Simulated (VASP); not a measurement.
# TiClO (Pmmn) in VASP: a series of runs, part 2 of 2

VASP 6.6.1. The steps go on from the part before.

## Step 5: Single point, PBEsol

This run uses another cell than the first one, of 18.17 Å³/atom.

Contents of INCAR:

```
SYSTEM = TiClO
PREC = Accurate
ENCUT = 520
EDIFF = 1E-6
ISMEAR = -1
SIGMA = 0.1
LREAL = .False.
LASPH = .True.
NELM = 100
ALGO = Normal
ISIF = 2
LWAVE = .False.
LCHARG = .False.
GGA = PS
NBANDS = 34
```

Contents of KPOINTS:

```
regular mesh
0
Gamma
  8 7 4
  0 0 0
```

Contents of POSCAR:

```
TiClO
1.0
    3.4462913398      0.0000000000      0.0000000000
    0.0000000000      3.8643325970      0.0000000000
    0.0000000000      0.0000000000      8.1874909641
Ti Cl O
2 2 2
Direct
    0.0000000000      0.5000000000      0.1220000000
    0.5000000000      0.0000000000      0.8780000000
    0.5000000000      0.5000000000      0.3200000000
    0.0000000000      0.0000000000      0.6800000000
    0.5000000000      0.5000000000      0.9350000000
    0.0000000000      0.0000000000      0.0650000000
```

Potentials or basis: VASP PAW PBE potentials, release 64 (Ti_sv, Cl, O).

On the command line:

```
> cat potpaw_PBE.64/Ti_sv/POTCAR potpaw_PBE.64/Cl/POTCAR potpaw_PBE.64/O/POTCAR > POTCAR
> mpirun -np 1 vasp_std > vasp.out
```

OUTCAR:

```text
SYSTEM = TiClO
   PREC = Accurate
   ENCUT = 520
   EDIFF = 1E-6
   ISMEAR = -1
   LREAL = .False.
   LASPH = .True.
   NELM = 100
   ISIF = 2
   GGA = PS

 ion  position               nearest neighbor table
   1  0.000  0.500  0.122-   6 1.99   6 1.99   5 2.31   5 2.31   3 2.37   3 2.37
   2  0.500  0.000  0.878-   5 1.99   5 1.99   6 2.31   6 2.31   4 2.37   4 2.37
   3  0.500  0.500  0.320-   1 2.37   1 2.37
   4  0.000  0.000  0.680-   2 2.37   2 2.37
   5  0.500  0.500  0.935-   2 1.99   2 1.99   1 2.31   1 2.31
   6  0.000  0.000  0.065-   1 1.99   1 1.99   2 2.31   2 2.31

  LATTYP: Found a simple orthorhombic cell.
 ALAT       =     3.4462913398
 B/A-ratio  =     1.1213017751
 C/A-ratio  =     2.3757396450

  Lattice vectors:

 A1 = (   3.4462913398,   0.0000000000,   0.0000000000)
 A2 = (   0.0000000000,   3.8643325970,   0.0000000000)
 A3 = (   0.0000000000,   0.0000000000,   8.1874909641)

Analysis of symmetry for initial positions (statically):
=====================================================================
 Subroutine PRICEL returns:
 Original cell was already a primitive cell.

 Routine SETGRP: Setting up the symmetry group for a
 simple orthorhombic supercell.

 Subroutine GETGRP returns: Found  8 space group operations
 (whereof  4 operations were pure point group operations)
 out of a pool of  8 trial point group operations.

The static configuration has the point symmetry C_2v.
 The point group associated with its full space group is D_2h.

Analysis of symmetry for dynamics (positions and initial velocities):
=====================================================================
 Subroutine PRICEL returns:
 Original cell was already a primitive cell.

 Routine SETGRP: Setting up the symmetry group for a
 simple orthorhombic supercell.
[... 131 lines left out ...]
   IALGO  =     38    algorithm
   IMIX   =      4    mixing-type and parameters
     AMIX     =   0.40;   BMIX     =  1.00
     AMIX_MAG =   1.60;   BMIX_MAG =  1.00
  volume/ion in A,a.u.               =      18.17       122.64
  Fermi-wavevector in a.u.,A,eV,Ry     =   1.262425  2.385638 21.683848  1.593718
  Thomas-Fermi vector in A             =   2.395834
   LORBIT       =      0    0 simple, 1 ext, 2 COOP (PROOUT), +10 PAW based schemes
   GGA     = PS    functional components
   LHFCALC =     F    Hartree Fock is set to
   AEXX    =    0.0000 exact exchange contribution
   IVDW    =     0    specifies the selected vdW correction
   LEPSILON=     F    determine dielectric tensor
   LRPA    =     F    only Hartree local field effects (RPA)
 non-spin polarized calculation
  energy-cutoff  :      520.00
  volume of cell :      109.04
 maximum number of plane-waves:      2970
 NGX is ok and might be reduce to    28
   NGX = 13   NGY = 15   NGZ = 31

 number of electron      50.0000001 magnetization

 Free energy of the ion-electron system (eV)
  ---------------------------------------------------
  ext. energy  EPLUGINS =         0.00000000
  ---------------------------------------------------
  free energy    TOTEN  =       -44.66909364 eV

  energy without entropy =      -44.47004319  energy(sigma->0) =      -44.56956841

 E-fermi :   4.7793     XC(G=0):  -9.4529

 val. band max:        4.7683988325   @ k =   0.0000   0.1429   0.0000
 cond. band min:       4.7981936533   @ k =   0.2500   0.1429   0.5000
 fundamental gap:      0.0297948209
 Fermi energy:         4.7792563853

 k-point     1 :       0.0000    0.0000    0.0000
  band No.  band energies     occupation
      1     -53.5124      2.00000
      2     -53.4897      2.00000
      3     -30.0327      2.00000
      4     -29.9558      2.00000
      5     -29.8476      2.00000
      6     -29.8004      2.00000
[... 877 lines left out ...]
     33       7.0851      0.00000
     34       7.2243      0.00000

 [... further k-points ...]

------------------------ aborting loop because EDIFF is reached ----------------------------------------

  FORCE on cell =-STRESS in cart. coord.  units (eV):
  Direction    XX          YY          ZZ          XY          YZ          ZX
  --------------------------------------------------------------------------------------
  -------------------------------------------------------------------------------------
  Total       -6.1895678     -6.0050756     -1.8811321      0.0000000      0.0000000      0.0000000
  in kB      -90.9480905    -88.2372043    -27.6409236      0.0000000      0.0000000      0.0000000
  external PRESSURE =     -68.9420728 kB  Pullay stress =       0.0000000 kB

 VOLUME and BASIS-vectors are now :
 -----------------------------------------------------------------------------
  energy-cutoff  :      520.00
  volume of cell :      109.04
      direct lattice vectors                 reciprocal lattice vectors
     3.446291340  0.000000000  0.000000000     0.290166994  0.000000000  0.000000000
     0.000000000  3.864332597  0.000000000     0.000000000  0.258776897  0.000000000
     0.000000000  0.000000000  8.187490964     0.000000000  0.000000000  0.122137539

 POSITION                                       TOTAL-FORCE (eV/Angst)
 -----------------------------------------------------------------------------------
      0.00000      1.93217      0.99887         0.000000      0.000000     -1.759875
      1.72315      0.00000      7.18862         0.000000      0.000000      1.759875
      1.72315      1.93217      2.62000         0.000000      0.000000      0.377794
      0.00000      0.00000      5.56749         0.000000      0.000000     -0.377794
      1.72315      1.93217      7.65530         0.000000      0.000000      0.300305
      0.00000      0.00000      0.53219         0.000000      0.000000     -0.300305
 -----------------------------------------------------------------------------------
    total drift:                                0.000000      0.000000      0.000000

  FREE ENERGIE OF THE ION-ELECTRON SYSTEM (eV)
  ---------------------------------------------------
  free  energy   TOTEN  =       -44.6690936411 eV

  energy  without entropy=      -44.4700431882  energy(sigma->0) =      -44.56956841
```

OSZICAR:

```text
N       E                     dE             d eps       ncg     rms          rms(c)
DAV:   1     0.622966798632E+03    0.62297E+03   -0.24297E+04  4088   0.154E+03
DAV:   2     0.422394894485E+02   -0.58073E+03   -0.55405E+03  4414   0.458E+02
DAV:   3    -0.467834524403E+02   -0.89023E+02   -0.87344E+02  5944   0.167E+02
DAV:   4    -0.533124430658E+02   -0.65290E+01   -0.64875E+01  6452   0.415E+01
DAV:   5    -0.537170033317E+02   -0.40456E+00   -0.40441E+00  5672   0.795E+00    0.215E+01
DAV:   6    -0.450874376869E+02    0.86296E+01   -0.45022E+01  5792   0.551E+01    0.889E+00
DAV:   7    -0.447949018855E+02    0.29254E+00   -0.66053E+00  5272   0.198E+01    0.606E+00
DAV:   8    -0.447406593143E+02    0.54243E-01   -0.15077E+00  4752   0.107E+01    0.218E+00
DAV:   9    -0.446723934633E+02    0.68266E-01   -0.23790E-01  5462   0.493E+00    0.798E-01
DAV:  10    -0.446693070886E+02    0.30864E-02   -0.26534E-02  5690   0.124E+00    0.390E-01
DAV:  11    -0.446693114270E+02   -0.43383E-05   -0.26750E-03  5288   0.405E-01    0.218E-01
DAV:  12    -0.446690437252E+02    0.26770E-03   -0.23130E-03  5138   0.391E-01    0.592E-02
DAV:  13    -0.446690520032E+02   -0.82780E-05   -0.24608E-04  4640   0.129E-01    0.589E-02
DAV:  14    -0.446690786228E+02   -0.26620E-04   -0.10021E-04  5388   0.571E-02    0.301E-02
DAV:  15    -0.446690931965E+02   -0.14574E-04   -0.69146E-05  4214   0.473E-02    0.907E-03
DAV:  16    -0.446690936411E+02   -0.44457E-06   -0.74350E-06  4088   0.167E-02
   1 F= -.44669094E+02 E0= -.44569568E+02  d E =-.199050E+00
```

Run time: 4.7 min. Hardware: 1 thread of Intel Xeon 8259CL, shared host; peak memory 0.34 GiB.

Results:

```
Free energy            : -44.6691 eV
Pressure               : -6.9 GPa
Largest force          : 1.760 eV/Å
Band gap on the k mesh : zero (bands 25 and 26 overlap by 0.67 eV)
```

Forces in eV/Å, atoms in the order of the input:
```
Ti   0.000  0.000 -1.760
Ti   0.000  0.000  1.760
Cl   0.000  0.000  0.378
Cl   0.000  0.000 -0.378
O    0.000  0.000  0.300
O    0.000  0.000 -0.300
```

Caveat: the stress differs along the axes, from -9 to -3 GPa; the PAW data sets were made with another functional, which shifts forces and pressure a little; this functional lacks dispersion, which binds layers or chains, so the pressure and a relaxed spacing across them are unreliable; semilocal functionals often make such compounds metallic where correlation or magnetic order opens a gap, which also shifts bond lengths.

## Step 6: Overview

| cell | gap on the mesh (eV) | pressure (GPa) | largest force (eV/Å) |
| --- | --- | --- | --- |
| a = 3.311, b = 3.713, c = 7.866 Å, 6 atoms | none | 6.1 | 1.84 |
| a = 3.346, b = 3.752, c = 7.949 Å, 6 atoms | none | 2.0 | 1.81 |
| a = 3.413, b = 3.828, c = 8.110 Å, 6 atoms | none | -4.4 | 1.78 |
| a = 3.446, b = 3.864, c = 8.187 Å, 6 atoms | none | -6.9 | 1.76 |

Alike in all rows: task single point; level PBEsol; potentials or basis VASP PAW PBE potentials, release 64 (Ti_sv, Cl, O); no spin polarisation; k mesh 8 × 7 × 4; cutoff (eV) 520; smearing fermi-dirac 0.1 eV.

Caveats: the PAW data sets were made with another functional, which shifts forces and pressure a little; semilocal functionals often make such compounds metallic where correlation or magnetic order opens a gap, which also shifts bond lengths; this functional lacks dispersion, which binds layers or chains, so the pressure and a relaxed spacing across them are unreliable (at least some runs); the stress differs along the axes, from 2 to 9 GPa (at least some runs); the stress differs along the axes, from -2 to 6 GPa (at least some runs); the stress differs along the axes, from -7 to -0 GPa (at least some runs); the stress differs along the axes, from -9 to -3 GPa (at least some runs).

Total energies depend on the potentials used, so only differences within one code and one set of settings carry meaning.

The gap in the log of VASP goes by the Fermi energy; the results here count the filled bands.